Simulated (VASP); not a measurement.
# Ba2CuHgO4 (P4/mmm) in VASP: a series of runs

Ba2CuHgO4 is run at these levels: BLYP+D3(BJ), LDA; tasks: relaxation of cell and atoms.

All numbers are computed with VASP 6.6.1; they aren't measurements. Logs are shortened: lines on timing, memory, paths and dates and some standing lists are left out, and cuts for length are marked.

## Step 1: The cell of the first run

The structure is tetragonal, space group P4/mmm (No. 123). The conventional cell has a = 3.934 Å, b = 3.934 Å, c = 9.828 Å, α = 90.00°, β = 90.00°, γ = 90.00°. Ba (site symmetry 4mm) has 8 O at 2.75 to 2.95 Å and 4 Cu at 3.38 Å within 3.6 Å. Cu (site symmetry 4/mmm) has 4 O at 1.97 Å within 2.6 Å. Within 2.7 Å of Hg (site symmetry 4/mmm) lie 2 O at 2.01 Å. Within 2.7 Å of O (site symmetry 4mm) lie 1 Hg at 2.01 Å. Within 2.6 Å of O (site symmetry mmm) lie 2 Cu at 1.97 Å.

## Step 2: Relaxation of cell and atoms, BLYP+D3(BJ)

INCAR reads:

```
SYSTEM = Ba2CuHgO4
PREC = Accurate ; ENCUT = 600
EDIFF = 1E-7 ; ISMEAR = -1
SIGMA = 0.1 ; LREAL = .FALSE.
LASPH = .TRUE. ; NELM = 60
ALGO = Normal ; ISIF = 3
LWAVE = .FALSE. ; LCHARG = .FALSE.
GGA = B5 ; ALDAX = 1.0
AGGAX = 1.0 ; AGGAC = 1.0
ALDAC = 0.0 ; IVDW = 12
VDW_S6 = 1.0 ; VDW_S8 = 2.6996
VDW_A1 = 0.4298 ; VDW_A2 = 4.2359
IBRION = 2 ; NSW = 80
EDIFFG = -0.02
```

KPOINTS reads:

```
regular mesh
0
G
  7 7 3
  0 0 0
```

POSCAR reads:

```
Ba2CuHgO4
1.0
    3.9337100000      0.0000000000      0.0000000000
    0.0000000000      3.9337100000      0.0000000000
    0.0000000000      0.0000000000      9.8276000000
Ba Cu Hg O
2 1 1 4
Direct
    0.5000000000      0.5000000000      0.6956000000
    0.5000000000      0.5000000000      0.3044000000
    0.0000000000      0.0000000000      0.5000000000
    0.0000000000      0.0000000000      0.0000000000
    0.0000000000      0.0000000000      0.7949700000
    0.0000000000      0.0000000000      0.2050300000
    0.0000000000      0.5000000000      0.5000000000
    0.5000000000      0.0000000000      0.5000000000
```

Potentials or basis: VASP PAW PBE potentials, release 64 (Ba_sv, Cu, Hg, O).

Launch:

```sh
$ cat potpaw_PBE.64/Ba_sv/POTCAR potpaw_PBE.64/Cu/POTCAR potpaw_PBE.64/Hg/POTCAR potpaw_PBE.64/O/POTCAR > POTCAR
$ mpirun -np 1 vasp_std > vasp.out
```

OUTCAR:

```text
SYSTEM = Ba2CuHgO4
   PREC = Accurate
   ENCUT = 600
   EDIFF = 1E-7
   ISMEAR = -1
   LREAL = .FALSE.
   LASPH = .TRUE.
   NELM = 60
   ISIF = 3
   GGA = B5
   IVDW = 12
   IBRION = 2
   NSW = 80
   EDIFFG = -0.02
 IVDW          = 12

 ion  position               nearest neighbor table
   1  0.500  0.500  0.696-   7 2.75   8 2.75   8 2.75   7 2.75   5 2.95   5 2.95   5 2.95   5 2.95
                             3 3.38   3 3.38   3 3.38   3 3.38   2 3.84   4 4.08   4 4.08   4 4.08
   2  0.500  0.500  0.304-   7 2.75   8 2.75   8 2.75   7 2.75   6 2.95   6 2.95   6 2.95   6 2.95
                             3 3.38   3 3.38   3 3.38   3 3.38   1 3.84   4 4.08   4 4.08   4 4.08
   3  0.000  0.000  0.500-   7 1.97   8 1.97   7 1.97   8 1.97   1 3.38   2 3.38   1 3.38   1 3.38
                             2 3.38   2 3.38   1 3.38   2 3.38
   4  0.000  0.000  0.000-   5 2.01   6 2.01   1 4.08   2 4.08   1 4.08   2 4.08   1 4.08   2 4.08
                             1 4.08   2 4.08
   5  0.000  0.000  0.795-   4 2.01   1 2.95   1 2.95   1 2.95   1 2.95
   6  0.000  0.000  0.205-   4 2.01   2 2.95   2 2.95   2 2.95   2 2.95
   7  0.000  0.500  0.500-   3 1.97   3 1.97   1 2.75   2 2.75   1 2.75   2 2.75
   8  0.500  0.000  0.500-   3 1.97   3 1.97   1 2.75   1 2.75   2 2.75   2 2.75

  LATTYP: Found a simple tetragonal cell.
 ALAT       =     3.9337100000
 C/A-ratio  =     2.4983031286

  Lattice vectors:

 A1 = (   3.9337100000,   0.0000000000,   0.0000000000)
 A2 = (   0.0000000000,   3.9337100000,   0.0000000000)
 A3 = (   0.0000000000,   0.0000000000,   9.8276000000)

Analysis of symmetry for initial positions (statically):
=====================================================================
 Subroutine PRICEL returns:
 Original cell was already a primitive cell.

 Routine SETGRP: Setting up the symmetry group for a
 simple tetragonal supercell.

 Subroutine GETGRP returns: Found 16 space group operations
 (whereof 16 operations were pure point group operations)
 out of a pool of 16 trial point group operations.

The static configuration has the point symmetry D_4h.

Analysis of symmetry for dynamics (positions and initial velocities):
=====================================================================
 Subroutine PRICEL returns:
 Original cell was already a primitive cell.

 Routine SETGRP: Setting up the symmetry group for a
 simple tetragonal supercell.

 Subroutine GETGRP returns: Found 16 space group operations
 (whereof 16 operations were pure point group operations)
 out of a pool of 16 trial point group operations.

The dynamic configuration has the point symmetry D_4h.

 Subroutine INISYM returns: Found 16 space group operations
 (whereof 16 operations are pure point group operations),
 and found     1 'primitive' translations

----------------------------------------------------------------------------------------

                                     Primitive cell

  volume of cell :     152.0730

  direct lattice vectors                    reciprocal lattice vectors
     3.933710000  0.000000000  0.000000000     0.254212944  0.000000000  0.000000000
     0.000000000  3.933710000  0.000000000     0.000000000  0.254212944  0.000000000
     0.000000000  0.000000000  9.827600000     0.000000000  0.000000000  0.101754243

  length of vectors
     3.933710000  3.933710000  9.827600000     0.254212944  0.254212944  0.101754243

  position of ions in fractional coordinates (direct lattice)
     0.500000000  0.500000000  0.695600000
     0.500000000  0.500000000  0.304400000
     0.000000000  0.000000000  0.500000000
     0.000000000  0.000000000  0.000000000
     0.000000000  0.000000000  0.794970000
     0.000000000  0.000000000  0.205030000
     0.000000000  0.500000000  0.500000000
     0.500000000  0.000000000  0.500000000

  ion indices of the primitive-cell ions
   primitive index   ion index
                 1           1
                 2           2
                 3           3
                 4           4
                 5           5
                 6           6
                 7           7
                 8           8

----------------------------------------------------------------------------------------

 KPOINTS: regular mesh

Automatic generation of k-mesh.
 Grid dimensions read from file:
 generate k-points for:    7    7    3

 Generating k-lattice:

  Cartesian coordinates                     Fractional coordinates (reciprocal lattice)
     0.036316135  0.000000000  0.000000000     0.142857143  0.000000000  0.000000000
     0.000000000  0.036316135  0.000000000     0.000000000  0.142857143  0.000000000
     0.000000000  0.000000000  0.033918081     0.000000000  0.000000000  0.333333333

  Length of vectors
     0.036316135  0.036316135  0.033918081

  Shift w.r.t. Gamma in fractional coordinates (k-lattice)
     0.000000000  0.000000000  0.000000000

 Subroutine IBZKPT returns following result:
 ===========================================

 Found     20 irreducible k-points:

 Following reciprocal coordinates:
            Coordinates               Weight
  0.000000  0.000000  0.000000      1.000000
  0.142857  0.000000  0.000000      4.000000
  0.285714  0.000000  0.000000      4.000000
  0.428571  0.000000  0.000000      4.000000
  0.142857  0.142857  0.000000      4.000000
  0.285714  0.142857  0.000000      8.000000
[... 12 lines left out ...]
  0.428571  0.285714  0.333333     16.000000
  0.428571  0.428571  0.333333      8.000000
   k-points           NKPTS =     20   k-points in BZ     NKDIM =     20   number of bands    NBANDS=     40
   number of dos      NEDOS =    301   number of ions     NIONS =      8
   total plane-waves  NPLWV =  81920
   dimension x,y,z NGX =    32 NGY =   32 NGZ =   80
   dimension x,y,z NGXF=    64 NGYF=   64 NGZF=  160
   ions per type =               2   1   1   4
   NGX,Y,Z   is equivalent  to a cutoff of  13.52, 13.52, 13.53 a.u.
   NGXF,Y,Z  is equivalent  to a cutoff of  27.05, 27.05, 27.07 a.u.
 SYSTEM =  Ba2CuHgO4
   PREC   = accura    normal or accurate (medium, high low for compatibility)
   ISTART =      0    job   : 0-new  1-cont  2-samecut
   ICHARG =      2    charge: 1-file 2-atom 10-const
   ISPIN  =      1    spin polarized calculation?
   LNONCOLLINEAR =      F non collinear calculations
   LSORBIT =      F    spin-orbit coupling
   LASPH  =      T    aspherical Exc in radial PAW
   ENCUT  =  600.0 eV  44.10 Ry    6.64 a.u.   7.86  7.86 19.63*2*pi/ulx,y,z
   NELM   =     60;   NELMIN=  2; NELMDL= -5     # of ELM steps
   EDIFF  = 0.1E-06   stopping-criterion for ELM
   LREAL  =      F    real-space projection
   EDIFFG = -.2E-01   stopping-criterion for IOM
   NSW    =     80    number of steps for IOM
   IBRION =      2    ionic relax: 0-MD 1-quasi-New 2-CG
   NFREE  =      1    steps in history (QN), initial steepest desc. (CG)
   ISIF   =      3    stress and relaxation
   ISYM   =      2    0-nonsym 1-usesym 2-fastsym
   POTIM  = 0.5000    time-step for ionic-motion
   TEBEG  =    0.0;   TEEND  =   0.0 temperature during run
   PSTRESS=    0.0 pullay stress
   NELECT =      67.0000    total number of electrons
   NUPDOWN=      -1.0000    fix difference up-down
   EMIN   =  10.00;   EMAX   =-10.00  energy-range for DOS
   EFERMI =   0.00;   METHOD = LEGACY
   ISMEAR =    -1;   SIGMA  =   0.10  broadening in eV -4-tet -1-fermi 0-gaus
   EFERMI_NEDOS =   21; number of points for ismear=-14 and -15
   IALGO  =     38    algorithm
   IMIX   =      4    mixing-type and parameters
     AMIX     =   0.40;   BMIX     =  1.00
     AMIX_MAG =   1.60;   BMIX_MAG =  1.00
  volume/ion in A,a.u.               =      19.01       128.28
  Fermi-wavevector in a.u.,A,eV,Ry     =   1.245706  2.354044 21.113311  1.551785
  Thomas-Fermi vector in A             =   2.379917
   LORBIT       =      0    0 simple, 1 ext, 2 COOP (PROOUT), +10 PAW based schemes
   GGA     = B5    functional components
   LHFCALC =     F    Hartree Fock is set to
   AEXX    =    0.0000 exact exchange contribution
   IVDW    =    12    specifies the selected vdW correction
   LEPSILON=     F    determine dielectric tensor
   LRPA    =     F    only Hartree local field effects (RPA)
 conjugate gradient relaxation of ions
 non-spin polarized calculation
  energy-cutoff  :      600.00
  volume of cell :      152.07
 maximum number of plane-waves:      5098
 NGX is ok and might be reduce to    32
   NGX = 15   NGY = 15   NGZ = 39

--------------------------------------- Ionic step        1  -------------------------------------------

 number of electron      66.9999979 magnetization

 Free energy of the ion-electron system (eV)
  ---------------------------------------------------
  ext. energy  EPLUGINS =         0.00000000
  ---------------------------------------------------
  free energy    TOTEN  =       -37.77927421 eV

  energy without entropy =      -37.73809360  energy(sigma->0) =      -37.75868390

------------------------ aborting loop because EDIFF is reached ----------------------------------------

 Edisp (eV)   -4.11288

 E8    (eV) :    -3.1136

  FORCE on cell =-STRESS in cart. coord.  units (eV):
  Direction    XX          YY          ZZ          XY          YZ          ZX
  --------------------------------------------------------------------------------------
  -------------------------------------------------------------------------------------
  Total      -0.72462    -0.72462     0.31420     0.00000    -0.00000     0.00000
  in kB      -7.63429    -7.63429     3.31023     0.00000    -0.00000     0.00000
  external pressure =       -3.99 kB  Pullay stress =        0.00 kB
[... 303 lines left out ...]
  energy  without entropy=      -41.8604465385  energy(sigma->0) =      -41.88125601

--------------------------------------- Ionic step        8  -------------------------------------------

 number of electron      66.9999970 magnetization

 Free energy of the ion-electron system (eV)
  ---------------------------------------------------
  ext. energy  EPLUGINS =         0.00000000
  ---------------------------------------------------
  free energy    TOTEN  =       -37.74128937 eV

  energy without entropy =      -37.69969500  energy(sigma->0) =      -37.72049219

 E-fermi :   3.1954     XC(G=0):  -9.2161

 val. band max:        3.1307448117   @ k =   0.2857   0.1429   0.3333
 cond. band min:       3.2752544700   @ k =   0.4286   0.1429   0.0000
 fundamental gap:      0.1445096583
 Fermi energy:         3.1954103305

 k-point     1 :       0.0000    0.0000    0.0000
  band No.  band energies     occupation
      1     -23.5182      2.00000
      2     -23.4506      2.00000
      3     -14.8138      2.00000
      4     -14.6852      2.00000
      5     -14.2704      2.00000
      6     -13.4959      2.00000
[... 888 lines left out ...]
  FREE ENERGIE OF THE ION-ELECTRON SYSTEM (eV)
  ---------------------------------------------------
  free  energy   TOTEN  =       -41.9022250256 eV

  energy  without entropy=      -41.8606306560  energy(sigma->0) =      -41.88142784

 reached required accuracy - stopping structural energy minimisation
```

Run time: 32 min. Hardware: 1 thread of Intel Xeon 8259CL, shared host; peak memory 0.41 GiB.

Results:

```yaml
Free_energy: -41.9022 eV
Relaxed_volume: 18.78 Å³/atom
Relaxed_cell: a = 3.919 Å, b = 3.919 Å, c = 9.778 Å, α = 90.00°, β = 90.00°, γ = 90.00°
Space_group_after_relaxing_to_0.1_Å: P4/mmm (No. 123)
Energy_gained_by_relaxing: 1.3 meV/atom
Ionic_steps: 8
Pressure_after_relaxing: 0.0 GPa
Largest_force_after_relaxing: 0.015 eV/Å
Band_gap_on_the_k_mesh: zero (an odd number of electrons rules out a gap without spin polarisation)
Dispersion_energy_per_atom: -0.520 eV
```

Forces on the atoms (eV/Å):
```
Ba   0.000  0.000 -0.015
Ba   0.000  0.000  0.015
Cu   0.000  0.000  0.000
Hg   0.000  0.000  0.000
O    0.000  0.000 -0.010
O    0.000  0.000  0.010
O    0.000  0.000  0.000
O    0.000  0.000  0.000
```

Step by step:
| step | energy change (eV) | largest force (eV/Å) | pressure (GPa) | volume (Å³) |
| --- | --- | --- | --- | --- |
| 1 | 0.0000 | 0.2575 | -0.40 | 152.07 |
| 2 | -0.0071 | 0.0551 | -0.29 | 151.03 |
| 3 | -0.0072 | 0.0619 | -0.30 | 151.10 |
| 4 | -0.0087 | 0.0599 | 0.16 | 150.14 |
| 5 | -0.0087 | 0.0600 | 0.17 | 150.10 |
| 6 | -0.0097 | 0.0400 | 0.07 | 150.16 |
| 7 | -0.0099 | 0.0332 | 0.00 | 150.19 |
| 8 | -0.0101 | 0.0154 | -0.04 | 150.21 |

Final structure:
```
Ba Cu Hg O
1.0
     3.91934    0.00000    0.00000
     0.00000    3.91934    0.00000
     0.00000    0.00000    9.77832
Ba Cu Hg O
2 1 1 4
Direct
  0.50000 0.50000 0.69750
  0.50000 0.50000 0.30250
  0.00000 0.00000 0.50000
  0.00000 0.00000 0.00000
  0.00000 0.00000 0.79283
  0.00000 0.00000 0.20717
  0.00000 0.50000 0.50000
  0.50000 0.00000 0.50000
```

Caveat: the PAW data sets were made with another functional, which shifts forces and pressure a little; spin-orbit coupling is left out, which moves the levels of the heavy elements; an odd number of electrons without spin polarisation forces a metal; a magnetic or distorted state may lie lower; semilocal functionals often make such compounds metallic where correlation or magnetic order opens a gap, which also shifts bond lengths. With open d or f shells a metallic result of BLYP can be an artefact of self-interaction; +U or a hybrid may open a gap.

## Step 3: Relaxation of cell and atoms, LDA

INCAR reads:

```
PREC = Accurate
ENCUT = 600
EDIFF = 1E-6
ISMEAR = -1
SIGMA = 0.1
LREAL = False
LASPH = True
NELM = 60
ALGO = Normal
ISIF = 3
LWAVE = False
LCHARG = False
GGA = CA
IBRION = 2
NSW = 80
EDIFFG = -0.02
```

KPOINTS reads:

```
Automatic mesh
0
Gamma
  7 7 3
```

POSCAR is that of step 2.

Potentials or basis: VASP PAW LDA potentials, release 64 (Ba_sv, Cu, Hg, O).

Launch:

```sh
$ cat potpaw_LDA.64/Ba_sv/POTCAR potpaw_LDA.64/Cu/POTCAR potpaw_LDA.64/Hg/POTCAR potpaw_LDA.64/O/POTCAR > POTCAR
$ mpirun -np 1 vasp_std > vasp.out
```

Run time: 32 min. Hardware: 1 thread of Intel Xeon 8259CL, shared host; peak memory 0.36 GiB.

The run converged. Its results:

```
Free energy                           : -46.4054 eV
Relaxed volume                        : 17.28 Å³/atom
Relaxed cell                          : a = 3.820 Å, b = 3.820 Å, c = 9.477 Å, α = 90.00°, β = 90.00°, γ = 90.00°
Space group after relaxing (to 0.1 Å) : P4/mmm (No. 123)
Energy gained by relaxing             : 36.6 meV/atom
Ionic steps                           : 13
Pressure after relaxing               : 0.1 GPa
Largest force after relaxing          : 0.008 eV/Å
Band gap on the k mesh                : zero (an odd number of electrons rules out a gap without spin polarisation)
```

Forces in eV/Å, atoms in the order of the input:
```
Ba   0.000  0.000 -0.003
Ba   0.000  0.000  0.003
Cu   0.000  0.000  0.000
Hg   0.000  0.000  0.000
O    0.000  0.000 -0.008
O    0.000  0.000  0.008
O    0.000  0.000  0.000
O    0.000  0.000  0.000
```

Step by step:
| step | energy change (eV) | largest force (eV/Å) | pressure (GPa) | volume (Å³) |
| --- | --- | --- | --- | --- |
| 1 | 0.0000 | 0.4044 | -6.79 | 152.07 |
| 2 | -0.1295 | 1.5796 | 5.20 | 135.02 |
| 3 | -0.2504 | 0.6471 | -0.47 | 141.55 |
| 4 | -0.2801 | 0.1935 | 0.09 | 138.97 |
| 5 | -0.2819 | 0.2195 | -0.04 | 139.47 |
| 6 | -0.2873 | 0.1130 | -0.03 | 139.17 |
| 7 | -0.2905 | 0.1145 | -0.03 | 138.55 |
| 8 | -0.2907 | 0.1010 | -0.03 | 138.67 |
| 9 | -0.2920 | 0.0390 | 0.01 | 138.50 |
| 10 | -0.2925 | 0.0242 | 0.02 | 138.32 |
| 11 | -0.2925 | 0.0340 | 0.00 | 138.29 |
| 12 | -0.2925 | 0.0510 | 0.13 | 138.22 |
| 13 | -0.2928 | 0.0076 | 0.06 | 138.26 |

Final structure:
```
Ba Cu Hg O
1.0
     3.81960    0.00000    0.00000
     0.00000    3.81960    0.00000
     0.00000    0.00000    9.47665
Ba Cu Hg O
2 1 1 4
Direct
  0.50000 0.50000 0.69889
  0.50000 0.50000 0.30111
  0.00000 0.00000 0.50000
  0.00000 0.00000 0.00000
  0.00000 0.00000 0.79138
  0.00000 0.00000 0.20862
  0.00000 0.50000 0.50000
  0.50000 0.00000 0.50000
```

Levels at points of the mesh, in eV from the Fermi level:
```
           k point  band 30  band 31  band 32  band 33  band 34  band 35  band 36  band 37  band 38  band 39
(0.00, 0.00, 0.00)    -2.05    -1.94    -1.94    -1.49    -1.49     0.89     2.79     3.48     3.86     4.12
```

Caveat: spin-orbit coupling is left out, which moves the levels of the heavy elements; an odd number of electrons without spin polarisation forces a metal; a magnetic or distorted state may lie lower; semilocal functionals often make such compounds metallic where correlation or magnetic order opens a gap, which also shifts bond lengths. With open d or f shells a metallic result of LDA can be an artefact of self-interaction; +U or a hybrid may open a gap.

The gap in the log of VASP goes by the Fermi energy; the results here count the filled bands.